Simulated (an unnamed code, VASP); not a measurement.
# SnO2: VASP beside the unnamed code

Aim: how closely do two programs agree when they are given the same cell, functional and k mesh?

Main program and level: unnamed code; plane waves, with VASP 6.6.1 beside it; single point at LDA.

## Step 1: The starting structure

It takes space group P6_3/mmc (No. 194, hexagonal). Conventional cell: a = 3.231 Å, b = 3.231 Å, c = 10.791 Å, α = 90.00°, β = 90.00°, γ = 120.00°. Sn has 6 O at 2.12 Å nearest. Nearest to O lie 3 Sn at 2.12 Å. Farther neighbours and most contacts between anions are not listed.

As a file:

```cif
data_structure
_symmetry_space_group_name_H-M 'P 1'
_symmetry_Int_Tables_number 1
_cell_length_a 3.2306
_cell_length_b 3.2306
_cell_length_c 10.7906
_cell_angle_alpha 90.000
_cell_angle_beta 90.000
_cell_angle_gamma 120.000
_cell_volume 97.53
loop_
_atom_site_label
_atom_site_type_symbol
_atom_site_fract_x
_atom_site_fract_y
_atom_site_fract_z
_atom_site_occupancy
Sn1 Sn 0.00000 0.00000 0.00000 1
Sn2 Sn 0.00000 0.00000 0.50000 1
O3 O 0.33333 0.66667 0.90586 1
O4 O 0.33333 0.66667 0.59414 1
O5 O 0.66667 0.33333 0.09414 1
O6 O 0.66667 0.33333 0.40586 1
```

## Step 2: unnamed code: single point, LDA

The unnamed code runs on its default PAW (the set named soft_2) files.

With cell and atoms fixed, the geometry can't cause a difference; cores, projectors, grids and the points listed under the comparison can.

input.yaml

```yaml
crystal:
  lattice:
    - [3.2305756168, 0.0, 0.0]
    - [-1.6152878084, 2.797760553, 0.0]
    - [0.0, 0.0, 10.790562]
  atoms:
    - { symbol: Sn, position: [0.0, 0.0, 0.0] }
    - { symbol: Sn, position: [0.0, 0.0, 0.5] }
    - { symbol: O, position: [0.3333333333, 0.6666666667, 0.905862] }
    - { symbol: O, position: [0.3333333333, 0.6666666667, 0.594138] }
    - { symbol: O, position: [0.6666666667, 0.3333333333, 0.094138] }
    - { symbol: O, position: [0.6666666667, 0.3333333333, 0.405862] }
hamiltonian:
  xc: lda
  pseudopotentials: { kind: paw }
kpoints:
  mp_grid: { grid: [8, 8, 2] }
scf:
  occupations: { method: gaussian, width: 0.01 }
  n_extra_bands: 5
output:
  forces: true
  stress: true
  eigenvalues: true
```

Started as:

```sh
$ dft run input.yaml --threads 4 --pin off --max-ram 9216MiB --backend cpu --events-out ev --progress --plain --runs-dir out
```

Numbers of over 12 decimals in the logs are rounded to 6 here.

The program printed:

```text
scf.n_extra_bands = 5 over 26 filled bands (N_el = 52.0): the run solves 31 bands
Engine: dft, aarch64-unknown-linux-gnu
Pseudopotentials: kind: paw
Pseudopotential: Sn, paw, valence charge 14, recommended cutoff 420 eV (normal), Sn.paw
Pseudopotential: O, paw, valence charge 6, recommended cutoff 420 eV (normal), O.paw
Functional definition: SPW92
  exchange = slater_x
  correlation = pw_c
Crystal: 6 atoms, lattice volume = 97.529 Å³
Basis set: ecut = 420 eV, 1933 PW (Γ)
Bands: 31, of which v1, the nominal top of the filled ones, is band 26 counted from 1 (25 counted from 0)
Symmetry: 24 space group operations
Space group: P63/mmc (ITA 194), of the structure as read, at distance tolerance 4.6e-5 Å
k-points: 20 of 128
Non-local potential: Sn, projectors of the file, l = 0: 2, l = 1: 2, l = 2: 2, l = 3: 2
Non-local potential: O, projectors of the file, l = 0: 2, l = 1: 2, l = 2: 1
PAW form: soft (Blöchl's): semilocal exchange-correlation on the pseudo side does not see the compensation charge
PAW frozen core: Sn, regenerated for the run's functional, and the local potential with it (the file was generated under x = pbe(κ = 0.804, μ = 0.219515), c = pbe(β = 0.066725))
PAW frozen core: O, regenerated for the run's functional, and the local potential with it (the file was generated under x = pbe(κ = 0.804, μ = 0.219515), c = pbe(β = 0.066725))
PAW one-centre angular grid: Sn, 590 points (default); XC on 64 Gauss nodes
PAW one-centre angular grid: O, 110 points (default); XC on 64 Gauss nodes
Initial density: superposition of atomic densities (neutral atoms: chi_scale 0, normalization atom), corrected by the library's trained network
Initial wavefunctions: pseudopotential atomic-orbital guess
Functional: x = slater, c = lda
SCF iter   1: F=—  HF=-13978.870405 eV  |F-HF|=—  |Δ(HF+E_count)|=         —  Δρ=1.60e-2  dr2=2.21e-1  ethr=1.77e-3  ⟨swp⟩=7.0  Hψ=2817  notcnv=0
preconditioner: auto → Resta (q_TF=auto, 2.457 Å⁻¹)  ε∞=3.3  [insulator: Δε(μ)=1.805 eV  Ē_g=17.744 eV  σ=0.010 eV  W_gap=1.00  n_scr=26 (ndim 8)  ℏωp=27.1 eV  f_vac=0.255  D(μ)=0.00/eV (n_scr^D=0)  ε∞_Penn≈3.3]
SCF iter   2: F=—  HF=-13978.811453 eV  |F-HF|=—  |Δ(HF+E_count)|=   5.90e-2  Δρ=4.75e-3  dr2=8.42e-3  ethr=4.25e-4  ⟨swp⟩=2.0  Hψ=1051  notcnv=0  defer=20
SCF iter   3: F=—  HF=-13978.808794 eV  |F-HF|=—  |Δ(HF+E_count)|=   2.66e-3  Δρ=1.95e-3  dr2=2.21e-3  ethr=1.62e-5  ⟨swp⟩=2.0  Hψ=1179  notcnv=0  defer=20
SCF iter   4: F=—  HF=-13978.808292 eV  |F-HF|=—  |Δ(HF+E_count)|=   5.02e-4  Δρ=9.19e-4  dr2=5.49e-4  ethr=4.24e-6  ⟨swp⟩=1.9  Hψ=634  notcnv=0  defer=20
SCF iter   5: F=—  HF=-13978.808112 eV  |F-HF|=—  |Δ(HF+E_count)|=   1.81e-4  Δρ=1.94e-4  dr2=4.37e-5  ethr=1.06e-6  ⟨swp⟩=2.9  Hψ=1177  notcnv=0  defer=20
SCF iter   6: F=—  HF=-13978.808109 eV  |F-HF|=—  |Δ(HF+E_count)|=   2.43e-6  Δρ=4.15e-5  dr2=1.09e-6  ethr=8.40e-8  ⟨swp⟩=3.0  Hψ=1171  notcnv=0  defer=20
SCF iter   7: F=-13978.808109 eV  HF=-13978.808109 eV  |F-HF|=2.40e-8  |Δ(HF+E_count)|=   2.67e-7  Δρ=4.25e-6  dr2=2.78e-8  ethr=1.92e-10  ⟨swp⟩=11.1  Hψ=3235  notcnv=0
SCF 1 converged in 7 iterations: F = -13978.808109 eV  dr2 = 2.78e-8
  greatest PAW one-centre occupation: 0.997 electrons in one spin orbital (limit 2), on the Sn atom at site 1 (counted from 0), in its partial waves of l = 2
SCF converged after 7 iterations
Free energy (F): -13978.808109 eV
Harris-Foulkes:  -13978.808109 eV  (|F-HF|=2.40e-8)
Internal energy: -13978.808109 eV  (E = F + TS)
E sigma→0 (E₀):  -13978.808109 eV
Fermi energy:    5.186684 eV
--- Per-component energies (eV) ---
  E_band       = -360.927797
  E_kinetic    = 1070.967733
  E_local      = -4931.805171  (includes V_loc(G=0)·N_el)
  E_nonlocal   = 148.712314
  E_hartree    = 2399.853933
  E_xc         = -1040.377069
  E_vxc        = -562.043600  (∫ρ·V_xc dr)
  E_paw        = -8596.629754  (= ΣΔE_a)
  E_vpaw       = -886.486063  (= ΣTr[D̂ρ^β])
  E_aug_tail   = 0.009834  (compensation charges beyond the density's cutoff)
  E_ewald      = -3030.777412
  E_core_change = 1.237482  (= ΣΔE_core)
  E_smearing   = -0.000000  (= −TS)
  E_closure    = -0.000000  (closes the sum)
  Σ components = -13978.808109   (vs F -13978.808109, Δ=0.00e0)
--- Forces (eV/Å), atoms counted from 1 ---
  atom   1  Sn     0.00000000    -0.00000000     0.00000000
  atom   2  Sn    -0.00000000     0.00000000     0.00000000
  atom   3  O      0.00000000     0.00000000     0.69448386
  atom   4  O     -0.00000000     0.00000000    -0.69448386
  atom   5  O     -0.00000000    -0.00000000    -0.69448386
  atom   6  O      0.00000000    -0.00000000     0.69448386
  max |Σ_I F_I| component: 1.11e-16 eV/Å
--- Stress (GPa, compression-positive) ---
       -9.192920       0.000000       0.000000
        0.000000      -9.192920       0.000000
        0.000000       0.000000      -4.928798
  P = ⅓ Tr σ = -7.7715 GPa (-77.715 kbar)
--- Band table (eV; the first three rows and the last of 20) ---
  k-point 0: bands = [... 22 lower, 3.3121, 3.3362, 3.3362, 3.7966, 6.1656, 6.9026, 9.4354, 9.7966, ... 1 higher]
  k-point 1: bands = [... 22 lower, 3.3243, 3.3243, 3.4613, 3.4613, 6.5470, 6.5470, 9.6237, 9.6237, ... 1 higher]
  k-point 2: bands = [... 22 lower, 3.4616, 3.4880, 3.5567, 4.0041, 6.9657, 7.5154, 9.9280, 10.3663, ... 1 higher]
  k-point 19: bands = [... 22 lower, 3.7295, 3.7295, 4.0412, 4.0412, 9.9348, 9.9348, 12.9858, 12.9858, ... 1 higher]
```

It took 2.1 s on 4 threads of Arm Neoverse N1, shared host; peak memory 0.39 GiB; 6.8 s of CPU time.

The run ends at a pressure of -7.77 GPa, with forces up to 0.69 eV/Å.

## Step 3: VASP: single point, LDA

The same cell, functional (in two slightly different forms), mesh and smearing now go to VASP, with its own data sets and cutoff.

Lines of VASP's logs that name or quote its potential files are left out.

INCAR

```
SYSTEM = SnO2
PREC = Accurate
ENCUT = 520
EDIFF = 1E-07
NELM = 100
ISMEAR = 0
SIGMA = 0.01
LREAL = .FALSE.
ALGO = Normal
GGA = CA
NBANDS = 32
LORBIT = 11
LWAVE = .FALSE.
LCHARG = .FALSE.
KPAR = 2
```

POSCAR

```
SnO2
1.0
    3.2305756168      0.0000000000      0.0000000000
   -1.6152878084      2.7977605530      0.0000000000
    0.0000000000      0.0000000000     10.7905620000
Sn O
2 4
Direct
    0.0000000000      0.0000000000      0.0000000000
    0.0000000000      0.0000000000      0.5000000000
    0.3333333333      0.6666666667      0.9058620000
    0.3333333333      0.6666666667      0.5941380000
    0.6666666667      0.3333333333      0.0941380000
    0.6666666667      0.3333333333      0.4058620000
```

KPOINTS

```
Automatic mesh
0
Gamma
8 8 2
0 0 0
```

The projector-augmented-wave data sets are Sn_d and O (PBE family, release 64).

Started as:

```sh
$ mpirun -np 2 vasp_std
```

The program printed:

```text
[banner, memory and clock lines left out]
running    2 mpi-ranks, on    1 nodes
 distrk:  each k-point on    1 cores,    2 groups
 distr:  one band on    1 cores,    1 groups

 POSCAR found type information on POSCAR SnO
 POSCAR found :  2 types and       6 ions
|                                                                             |
|               ----> ADVICE to this user running VASP <----                  |
|                                                                             |
|     You enforced a specific xc type in the INCAR file but a different       |
|     [... a line on the potential file left out ...]
|     I HOPE YOU KNOW WHAT YOU ARE DOING!                                     |
|                                                                             |

 LDA part: xc-table for (Slater(with rela. corr.)+CA(PZ))
 , standard interpolation
 POSCAR, INCAR and KPOINTS ok, starting setup
 FFT: planning ... GRIDC
 FFT: planning ... GRID_SOFT
 FFT: planning ... GRID
 WAVECAR not read
 entering main loop
       N       E                     dE             d eps       ncg     rms          rms(c)
DAV:   1     0.643311762970E+03    0.64331E+03   -0.26146E+04  1352   0.229E+03
DAV:   2     0.576804178135E+02   -0.58563E+03   -0.56144E+03  1448   0.645E+02
DAV:   3    -0.409765003239E+02   -0.98657E+02   -0.96388E+02  1496   0.220E+02
DAV:   4    -0.460982193815E+02   -0.51217E+01   -0.51022E+01  1552   0.580E+01
DAV:   5    -0.462608687456E+02   -0.16265E+00   -0.16256E+00  1632   0.102E+01    0.139E+01
DAV:   6    -0.410015054223E+02    0.52594E+01   -0.20877E+01  1944   0.698E+01    0.572E+00
DAV:   7    -0.409949058459E+02    0.65996E-02   -0.19390E+00  1376   0.829E+00    0.308E+00
DAV:   8    -0.409152130871E+02    0.79693E-01   -0.30901E-01  1800   0.418E+00    0.780E-01
DAV:   9    -0.408983322798E+02    0.16881E-01   -0.50878E-02  1864   0.312E+00    0.134E-01
DAV:  10    -0.408990030598E+02   -0.67078E-03   -0.62791E-03  1688   0.817E-01    0.748E-02
DAV:  11    -0.408990675548E+02   -0.64495E-04   -0.57999E-04  2008   0.258E-01    0.319E-02
DAV:  12    -0.408990679164E+02   -0.36158E-06   -0.41470E-05  1872   0.570E-02    0.158E-02
DAV:  13    -0.408990660728E+02    0.18436E-05   -0.14692E-05  1984   0.266E-02    0.185E-03
DAV:  14    -0.408990662609E+02   -0.18807E-06   -0.76083E-07  1752   0.668E-03    0.231E-03
DAV:  15    -0.408990662582E+02    0.26257E-08   -0.58298E-08   968   0.331E-03
   1 F= -.40899066E+02 E0= -.40899066E+02  d E =-.918859E-62
```

Hardware: 2 MPI ranks of AMD EPYC 7R43 (Zen 3), shared host.

OUTCAR, selected parts (step 3):

```text
ion  position               nearest neighbor table
   1  0.000  0.000  0.000-   3 2.12   5 2.12   5 2.12   3 2.12   5 2.12   3 2.12
   2  0.000  0.000  0.500-   4 2.12   6 2.12   6 2.12   4 2.12   6 2.12   4 2.12
   3  0.333  0.667  0.906-   1 2.12   1 2.12   1 2.12
   4  0.333  0.667  0.594-   2 2.12   2 2.12   2 2.12
   5  0.667  0.333  0.094-   1 2.12   1 2.12   1 2.12
   6  0.667  0.333  0.406-   2 2.12   2 2.12   2 2.12

  LATTYP: Found a hexagonal cell.
 ALAT       =     3.2305756168
 C/A-ratio  =     3.3401360253

 Subroutine GETGRP returns: Found 24 space group operations
 (whereof 12 operations were pure point group operations)

The static configuration has the point symmetry D_3d.
 The point group associated with its full space group is D_6h.

 Found     20 irreducible k-points:

   k-points           NKPTS =     20   k-points in BZ     NKDIM =     20   number of bands    NBANDS=     32

   dimension x,y,z NGX =    24 NGY =   24 NGZ =   80
   dimension x,y,z NGXF=    48 NGYF=   48 NGZF=  160

   ENCUT  =  520.0 eV  38.22 Ry    6.18 a.u.   6.01  6.01 20.06*2*pi/ulx,y,z

   NELECT =      52.0000    total number of electrons

 k-points in reciprocal lattice and weights: Automatic mesh
   0.00000000  0.00000000  0.00000000       0.008
   0.12500000  0.00000000  0.00000000       0.047
   0.25000000  0.00000000  0.00000000       0.047
   0.37500000  0.00000000  0.00000000       0.047
   0.50000000  0.00000000  0.00000000       0.023
   0.12500000  0.12500000  0.00000000       0.047
   0.25000000  0.12500000  0.00000000       0.094
   0.37500000  0.12500000  0.00000000       0.094
   0.25000000  0.25000000  0.00000000       0.047
[...]
0.25000000  0.25000000  0.50000000       0.047
   0.37500000  0.25000000  0.50000000       0.047

 average (electrostatic) potential at core
       1-103.0048       2-103.0048       3 -71.3446       4 -71.3446       5 -71.3446
       6 -71.3446

 E-fermi :   1.8556

 k-point     1 :       0.0000    0.0000    0.0000
  band No.  band energies     occupation
    ...
     22       0.8363      2.00000
     23       0.8363      2.00000
     24       0.8597      2.00000
     25       0.8597      2.00000
     26       1.3179      2.00000
     27       3.6965      0.00000
     28       4.4325      0.00000
     29       6.9695      0.00000
     30       7.3243      0.00000
     31      11.5297      0.00000
    ...

 k-point     2 :       0.1250    0.0000    0.0000
  band No.  band energies     occupation
    ...
     22       0.6018      2.00000
     23       0.9847      2.00000
     24       1.0111      2.00000
     25       1.0807      2.00000
     26       1.5300      2.00000
     27       4.4995      0.00000
     28       5.0490      0.00000
     29       7.4611      0.00000
     30       7.8927      0.00000
     31      10.8715      0.00000
    ...

 k-point     3 :       0.2500    0.0000    0.0000
  band No.  band energies     occupation
    ...
     22       0.4735      2.00000
     23       1.1052      2.00000
     24       1.1373      2.00000
     25       1.2079      2.00000
     26       1.6409      2.00000
     27       5.8493      0.00000
     28       6.1226      0.00000
     29       8.1655      0.00000
     30       8.8425      0.00000
     31      10.2306      0.00000
    ...

  Total       -4.9704901     -4.9704901     -2.8310180      0.0000000      0.0000000      0.0000000
  in kB      -81.6535891    -81.6535891    -46.5070389      0.0000000      0.0000000      0.0000000
  external PRESSURE =     -69.9380724 kB  Pullay stress =       0.0000000 kB

  energy-cutoff  :      520.00
  volume of cell :       97.53
      direct lattice vectors                 reciprocal lattice vectors
     3.230575617  0.000000000  0.000000000     0.309542360  0.178714365  0.000000000
    -1.615287808  2.797760553  0.000000000     0.000000000  0.357428730  0.000000000
     0.000000000  0.000000000 10.790562000     0.000000000  0.000000000  0.092673579

 POSITION                                       TOTAL-FORCE (eV/Angst)
 -----------------------------------------------------------------------------------
      0.00000      0.00000      0.00000         0.000000      0.000000      0.000000
      0.00000      0.00000      5.39528         0.000000      0.000000      0.000000
     -0.00000      1.86517      9.77476        -0.000000      0.000000      0.624113
     -0.00000      1.86517      6.41108         0.000000      0.000000     -0.624113
      1.61529      0.93259      1.01580        -0.000000     -0.000000     -0.624113
      1.61529      0.93259      4.37948         0.000000     -0.000000      0.624113
 -----------------------------------------------------------------------------------
    total drift:                               -0.000000      0.000000      0.000000

  FREE ENERGIE OF THE ION-ELECTRON SYSTEM (eV)
  ---------------------------------------------------
  free  energy   TOTEN  =       -40.8990662582 eV

  energy  without entropy=      -40.8990662582  energy(sigma->0) =      -40.89906626

 total charge
# of ion       s       p       d       tot
------------------------------------------
    1        0.923   1.045  10.308  12.277
    2        0.923   1.045  10.308  12.277
    3        1.565   3.389   0.000   4.954
    4        1.565   3.389   0.000   4.954
    5        1.565   3.389   0.000   4.954
    6        1.565   3.389   0.000   4.954
--------------------------------------------------
tot          8.105  15.647  20.617  44.369

[... 3 further parts left out ...]
```

The gap is read on the k-mesh alone, so it is an upper bound where the band edges lie off the mesh. The PAW data sets were made with PBE, though LDA sets exist; this is a small mismatch.

## Step 4: Side by side

Known differences besides the PAW data sets themselves: the two LDA forms differ slightly; the cutoff is 420 eV in the unnamed code and 520 eV in VASP; the unnamed code makes its cores anew for this functional, VASP keeps those of its PBE data sets. Total energies have different zeros and are not compared.

Both answers:

```
              quantity  unnamed  VASP  difference
        pressure (GPa)   -7.77  -6.99       -0.78
gap on the k mesh (eV)   1.958  1.957      +0.001
```

Forces (eV/Å; atoms numbered as in POSCAR):

```csv
atom,"unnamed code x, y, z","VASP x, y, z"
Sn1,"0.000, 0.000, 0.000","0.000, 0.000, 0.000"
Sn2,"0.000, 0.000, 0.000","0.000, 0.000, 0.000"
O3,"0.000, 0.000, 0.694","0.000, 0.000, 0.624"
O4,"0.000, 0.000, -0.694","0.000, 0.000, -0.624"
O5,"0.000, 0.000, -0.694","0.000, 0.000, -0.624"
O6,"0.000, 0.000, 0.694","0.000, 0.000, 0.624"
```

The forces differ by 33 meV/Å r.m.s., which is 11.3 % of the r.m.s. force of 0.29 eV/Å (both taken over all components). The unnamed code's pressure holds a Pulay correction of 0.85 GPa; VASP's holds none.

## Step 5: Looking for the cause

The difference is large enough to ask for its cause, so further runs change the set-up of one program at a time, as the table lists.

| run | r.m.s. force difference (% of the r.m.s. force) |
| --- | --- |
| as above | 11 |
| cores kept as stored, as VASP does, whose cores stay as stored | 11 |
| unnamed code's all-electron LAPW method | 11 |
| unnamed code's larger PAW set (cutoff 900 eV) | 11 |
| norm-conserving potentials (cutoff 1143 eV) | 8.3 |

Wall times of the further runs, in the table's order: the unnamed code 2 s, the unnamed code 30 s, the unnamed code 9.3 s and the unnamed code 6.3 s, on 4 threads of Arm Neoverse N1, shared host.

## Step 6: Outcome

```
r.m.s. force difference (single point, LDA) : 11 % of the r.m.s. force
difference in pressure (single point, LDA)  : -0.78 GPa
```

**Reading.** The r.m.s. force difference is 11 % of the r.m.s. force (single point, LDA), beyond the 3 % picked in this series as the mark of a large difference. For single point, LDA: no further run halves the r.m.s. force difference; only the unnamed code's side was varied, and the unnamed code's runs with other potentials lie closer to each other than to VASP, which for this quantity points to VASP's side; this was not tested here. The all-electron run, which needs no data set, lies 11 % of the r.m.s. force from VASP, against 11 for the unnamed code's PAW result. How closely two codes agree says nothing of how well the functional describes the real material.

[Lines on the potential files, build, host, timing and source positions are cut from VASP's logs without a mark.]

[Logs are printed without paths, hosts, clocks, repeated set-up lines and the standing remarks that a program may print on its own settings, such as how far it seeks lower states.]

[Hosts, paths, dates, database ids (printed as entryN), source tags and the programs' standing remarks are cut or masked in the printed files.]
